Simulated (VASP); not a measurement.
# Rb3Na (Fm-3m) in VASP: relaxation of cell and atoms with PBEsol

Aim: the relaxation of cell and atoms of Rb3Na with PBEsol.

Program: VASP 6.6.1. These are calculated values, not measurements. Logs are shortened: lines on timing, memory, paths and dates and some standing lists are left out, and cuts for length are marked.

**1. The cell of the first run**

The structure is cubic, space group Fm-3m (No. 225). The conventional cell has a = 10.672 Å, b = 10.672 Å, c = 10.672 Å, α = 90.00°, β = 90.00°, γ = 90.00°.

**2. Relaxation of cell and atoms, PBEsol**

Input file INCAR:

```
  PREC = Accurate
  ENCUT = 500
  EDIFF = 1E-7
  ISMEAR = 0
  SIGMA = 0.02
  LREAL = False
  LASPH = True
  NELM = 120
  ALGO = Normal
  ISIF = 3
  LWAVE = False
  LCHARG = False
  GGA = PS
  IBRION = 2
  NSW = 80
  EDIFFG = -0.01
  GGA_COMPAT = False
  NELMIN = 4
```

Input file KPOINTS:

```
Automatic mesh
0
Gamma
  3 3 3
```

Input file POSCAR:

```
Rb3Na
1.0
    0.0000000000      5.3358184700      5.3358184700
    5.3358184700      0.0000000000      5.3358184700
    5.3358184700      5.3358184700      0.0000000000
Rb Na
3 1
Direct
    0.2500000005      0.2500000005      0.2500000005
    0.7500000005      0.7500000005      0.7500000005
    0.5000000000      0.5000000000      0.5000000000
    0.0000000000      0.0000000000      0.0000000000
```

Potentials or basis: VASP PAW PBE potentials, release 64 (Rb_sv, Na_pv).

Launch:

```console
$ cat potpaw_PBE.64/Rb_sv/POTCAR potpaw_PBE.64/Na_pv/POTCAR > POTCAR
$ mpirun -np 1 vasp_std > vasp.out
```

OUTCAR:

```text
PREC = Accurate
   ENCUT = 500
   EDIFF = 1E-7
   ISMEAR = 0
   LREAL = False
   LASPH = True
   NELM = 120
   ISIF = 3
   GGA = PS
   IBRION = 2
   NSW = 80
   EDIFFG = -0.01
   NELMIN = 4

 ion  position               nearest neighbor table
   1  0.250  0.250  0.250-   3 4.62   3 4.62   3 4.62   3 4.62   2 5.34   2 5.34   2 5.34   2 5.34
                             2 5.34   2 5.34
   2  0.750  0.750  0.750-   3 4.62   3 4.62   3 4.62   3 4.62   1 5.34   1 5.34   1 5.34   1 5.34
                             1 5.34   1 5.34
   3  0.500  0.500  0.500-   1 4.62   2 4.62   2 4.62   2 4.62   1 4.62   1 4.62   1 4.62   2 4.62

   4  0.000  0.000  0.000-

  LATTYP: Found a face centered cubic cell.
 ALAT       =    10.6716369400

  Lattice vectors:

 A1 = (   0.0000000000,   5.3358184700,   5.3358184700)
 A2 = (   5.3358184700,   0.0000000000,   5.3358184700)
 A3 = (   5.3358184700,   5.3358184700,   0.0000000000)

Analysis of symmetry for initial positions (statically):
=====================================================================
 Subroutine PRICEL returns:
 Original cell was already a primitive cell.

 Routine SETGRP: Setting up the symmetry group for a
 face centered cubic supercell.

 Subroutine GETGRP returns: Found 48 space group operations
 (whereof 48 operations were pure point group operations)
 out of a pool of 48 trial point group operations.

The static configuration has the point symmetry O_h .

Analysis of symmetry for dynamics (positions and initial velocities):
=====================================================================
 Subroutine PRICEL returns:
 Original cell was already a primitive cell.

 Routine SETGRP: Setting up the symmetry group for a
 face centered cubic supercell.

 Subroutine GETGRP returns: Found 48 space group operations
 (whereof 48 operations were pure point group operations)
 out of a pool of 48 trial point group operations.

The dynamic configuration has the point symmetry O_h .

 Subroutine INISYM returns: Found 48 space group operations
 (whereof 48 operations are pure point group operations),
 and found     1 'primitive' translations

----------------------------------------------------------------------------------------

                                     Primitive cell

  volume of cell :     303.8317

  direct lattice vectors                    reciprocal lattice vectors
     0.000000000  5.335818470  5.335818470    -0.093706336  0.093706336  0.093706336
     5.335818470  0.000000000  5.335818470     0.093706336 -0.093706336  0.093706336
     5.335818470  5.335818470  0.000000000     0.093706336  0.093706336 -0.093706336

  length of vectors
     7.545986847  7.545986847  7.545986847     0.162304135  0.162304135  0.162304135

  position of ions in fractional coordinates (direct lattice)
     0.250000001  0.250000001  0.250000001
     0.750000001  0.750000001  0.750000001
     0.500000000  0.500000000  0.500000000
     0.000000000  0.000000000  0.000000000

  ion indices of the primitive-cell ions
   primitive index   ion index
                 1           1
                 2           2
                 3           3
                 4           4

----------------------------------------------------------------------------------------

 KPOINTS: Automatic mesh

Automatic generation of k-mesh.
 Grid dimensions read from file:
 generate k-points for:    3    3    3

 Generating k-lattice:

  Cartesian coordinates                     Fractional coordinates (reciprocal lattice)
    -0.031235445  0.031235445  0.031235445     0.333333333  0.000000000  0.000000000
     0.031235445 -0.031235445  0.031235445     0.000000000  0.333333333  0.000000000
     0.031235445  0.031235445 -0.031235445     0.000000000  0.000000000  0.333333333

  Length of vectors
     0.054101378  0.054101378  0.054101378

  Shift w.r.t. Gamma in fractional coordinates (k-lattice)
     0.000000000  0.000000000  0.000000000

 Subroutine IBZKPT returns following result:
 ===========================================

 Found      4 irreducible k-points:

 Following reciprocal coordinates:
            Coordinates               Weight
  0.000000  0.000000  0.000000      1.000000
  0.333333  0.000000  0.000000      8.000000
  0.333333  0.333333  0.000000      6.000000
 -0.333333  0.333333  0.000000     12.000000
   k-points           NKPTS =      4   k-points in BZ     NKDIM =      4   number of bands    NBANDS=     21
   number of dos      NEDOS =    301   number of ions     NIONS =      4
   total plane-waves  NPLWV = 175616
   dimension x,y,z NGX =    56 NGY =   56 NGZ =   56
   dimension x,y,z NGXF=   112 NGYF=  112 NGZF=  112
   ions per type =               3   1
   NGX,Y,Z   is equivalent  to a cutoff of  12.34, 12.34, 12.34 a.u.
   NGXF,Y,Z  is equivalent  to a cutoff of  24.67, 24.67, 24.67 a.u.
 SYSTEM =  unknown system
   PREC   = accura    normal or accurate (medium, high low for compatibility)
   ISTART =      0    job   : 0-new  1-cont  2-samecut
   ICHARG =      2    charge: 1-file 2-atom 10-const
   ISPIN  =      1    spin polarized calculation?
   LNONCOLLINEAR =      F non collinear calculations
   LSORBIT =      F    spin-orbit coupling
   LASPH  =      T    aspherical Exc in radial PAW
   ENCUT  =  500.0 eV  36.75 Ry    6.06 a.u.  13.76 13.76 13.76*2*pi/ulx,y,z
   NELM   =    120;   NELMIN=  4; NELMDL= -5     # of ELM steps
   EDIFF  = 0.1E-06   stopping-criterion for ELM
   LREAL  =      F    real-space projection
   EDIFFG = -.1E-01   stopping-criterion for IOM
   NSW    =     80    number of steps for IOM
   IBRION =      2    ionic relax: 0-MD 1-quasi-New 2-CG
   NFREE  =      1    steps in history (QN), initial steepest desc. (CG)
   ISIF   =      3    stress and relaxation
   ISYM   =      2    0-nonsym 1-usesym 2-fastsym
   POTIM  = 0.5000    time-step for ionic-motion
   TEBEG  =    0.0;   TEEND  =   0.0 temperature during run
   PSTRESS=    0.0 pullay stress
   NELECT =      34.0000    total number of electrons
   NUPDOWN=      -1.0000    fix difference up-down
   EMIN   =  10.00;   EMAX   =-10.00  energy-range for DOS
   EFERMI =   0.00;   METHOD = LEGACY
   ISMEAR =     0;   SIGMA  =   0.02  broadening in eV -4-tet -1-fermi 0-gaus
   EFERMI_NEDOS =   21; number of points for ismear=-14 and -15
   IALGO  =     38    algorithm
   IMIX   =      4    mixing-type and parameters
     AMIX     =   0.40;   BMIX     =  1.00
     AMIX_MAG =   1.60;   BMIX_MAG =  1.00
  volume/ion in A,a.u.               =      75.96       512.59
  Fermi-wavevector in a.u.,A,eV,Ry     =   0.788903  1.490810  8.467823  0.622367
  Thomas-Fermi vector in A             =   1.893937
   LORBIT       =      0    0 simple, 1 ext, 2 COOP (PROOUT), +10 PAW based schemes
   GGA     = PS    functional components
   LHFCALC =     F    Hartree Fock is set to
   AEXX    =    0.0000 exact exchange contribution
   IVDW    =     0    specifies the selected vdW correction
   LEPSILON=     F    determine dielectric tensor
   LRPA    =     F    only Hartree local field effects (RPA)
 conjugate gradient relaxation of ions
 non-spin polarized calculation
 Gauss-broadening in eV      SIGMA  =   0.02
  energy-cutoff  :      500.00
  volume of cell :      303.83
 maximum number of plane-waves:      7740
   NGX = 27   NGY = 27   NGZ = 27

--------------------------------------- Ionic step        1  -------------------------------------------

 number of electron      33.9999993 magnetization

 Free energy of the ion-electron system (eV)
  ---------------------------------------------------
  ext. energy  EPLUGINS =         0.00000000
  ---------------------------------------------------
  free energy    TOTEN  =        -4.35901299 eV

  energy without entropy =       -4.35581732  energy(sigma->0) =       -4.35741516

------------------------ aborting loop because EDIFF is reached ----------------------------------------

  FORCE on cell =-STRESS in cart. coord.  units (eV):
  Direction    XX          YY          ZZ          XY          YZ          ZX
  --------------------------------------------------------------------------------------
  -------------------------------------------------------------------------------------
  Total       -0.3513614     -0.3513614     -0.3513614     -0.0000000     -0.0000000      0.0000000
  in kB       -1.8528124     -1.8528124     -1.8528124     -0.0000000     -0.0000000      0.0000000
  external PRESSURE =      -1.8528124 kB  Pullay stress =       0.0000000 kB

 VOLUME and BASIS-vectors are now :
 -----------------------------------------------------------------------------
  energy-cutoff  :      500.00
  volume of cell :      303.83
      direct lattice vectors                 reciprocal lattice vectors
     0.000000000  5.335818470  5.335818470    -0.093706336  0.093706336  0.093706336
     5.335818470  0.000000000  5.335818470     0.093706336 -0.093706336  0.093706336
     5.335818470  5.335818470  0.000000000     0.093706336  0.093706336 -0.093706336
[... 39 lines left out ...]
 POSITION                                       TOTAL-FORCE (eV/Angst)
 -----------------------------------------------------------------------------------
      2.65660      2.65660      2.65660        -0.000000     -0.000000     -0.000000
      7.96981      7.96981      7.96981         0.000000      0.000000      0.000000
      5.31321      5.31321      5.31321         0.000000      0.000000      0.000000
     10.62641     10.62641     10.62641         0.000000      0.000000      0.000000
 -----------------------------------------------------------------------------------
    total drift:                               -0.000007     -0.000007     -0.000007

  FREE ENERGIE OF THE ION-ELECTRON SYSTEM (eV)
  ---------------------------------------------------
  free  energy   TOTEN  =        -4.3629877665 eV

  energy  without entropy=       -4.3597961119  energy(sigma->0) =       -4.36139194

--------------------------------------- Ionic step        3  -------------------------------------------

 number of electron      34.0000002 magnetization

 Free energy of the ion-electron system (eV)
  ---------------------------------------------------
  ext. energy  EPLUGINS =         0.00000000
  ---------------------------------------------------
  free energy    TOTEN  =        -4.36884306 eV

  energy without entropy =       -4.36565912  energy(sigma->0) =       -4.36725109

 E-fermi :  -0.1469     XC(G=0):  -5.8512

 val. band max:       -0.1989942640   @ k =  -0.3333   0.3333   0.0000
 cond. band min:      -0.1423693361   @ k =   0.3333   0.0000   0.0000
 fundamental gap:      0.0566249279
 Fermi energy:        -0.1468692006

 k-point     1 :       0.0000    0.0000    0.0000
  band No.  band energies     occupation
      1     -28.7722      2.00000
      2     -28.5714      2.00000
      3     -28.5695      2.00000
      4     -25.0661      2.00000
      5     -25.0661      2.00000
      6     -25.0661      2.00000
[... 13 lines left out ...]
     20       1.6554      0.00000
     21       1.6554      0.00000
[... 92 lines left out ...]
 POSITION                                       TOTAL-FORCE (eV/Angst)
 -----------------------------------------------------------------------------------
      2.62269      2.62269      2.62269         0.000000      0.000000      0.000000
      7.86806      7.86806      7.86806        -0.000000     -0.000000     -0.000000
      5.24537      5.24537      5.24537         0.000000      0.000000      0.000000
      0.00000      0.00000      0.00000         0.000000      0.000000      0.000000
 -----------------------------------------------------------------------------------
    total drift:                               -0.000007     -0.000007     -0.000007

  FREE ENERGIE OF THE ION-ELECTRON SYSTEM (eV)
  ---------------------------------------------------
  free  energy   TOTEN  =        -4.3688430621 eV

  energy  without entropy=       -4.3656591233  energy(sigma->0) =       -4.36725109

 reached required accuracy - stopping structural energy minimisation
```

It took 2 min on 1 thread of Intel Xeon 8481C, shared host; peak memory 0.44 GiB.

Results:

```
Free energy                           : -4.3688 eV
Relaxed volume                        : 72.16 Å³/atom
Relaxed cell                          : a = 7.418 Å, b = 7.418 Å, c = 7.418 Å, α = 60.00°, β = 60.00°, γ = 60.00°
Space group after relaxing (to 0.1 Å) : Fm-3m (No. 225)
Energy gained by relaxing             : 2.5 meV/atom
Ionic steps                           : 3
Pressure after relaxing               : 0.0 GPa
Band gap on the k mesh                : zero (bands 17 and 18 overlap by 1.50 eV)
```

The path:
| step | energy change (eV) | largest force (eV/Å) | pressure (GPa) | volume (Å³) |
| --- | --- | --- | --- | --- |
| 1 | 0.0000 | 0.0000 | -0.19 | 303.83 |
| 2 | -0.0040 | 0.0000 | -0.15 | 299.99 |
| 3 | -0.0098 | 0.0000 | -0.02 | 288.64 |

Final structure:
```yaml
crystal:
  lattice:
    - [0.00000, 5.24537, 5.24537]
    - [5.24537, 0.00000, 5.24537]
    - [5.24537, 5.24537, 0.00000]
  atoms:
    - { symbol: Rb, position: [0.25000, 0.25000, 0.25000] }
    - { symbol: Rb, position: [0.75000, 0.75000, 0.75000] }
    - { symbol: Rb, position: [0.50000, 0.50000, 0.50000] }
    - { symbol: Na, position: [0.00000, 0.00000, 0.00000] }
```

Caveat: the PAW data sets were made with another functional, which shifts forces and pressure a little.

The gap in the log of VASP goes by the Fermi energy; the results here count the filled bands.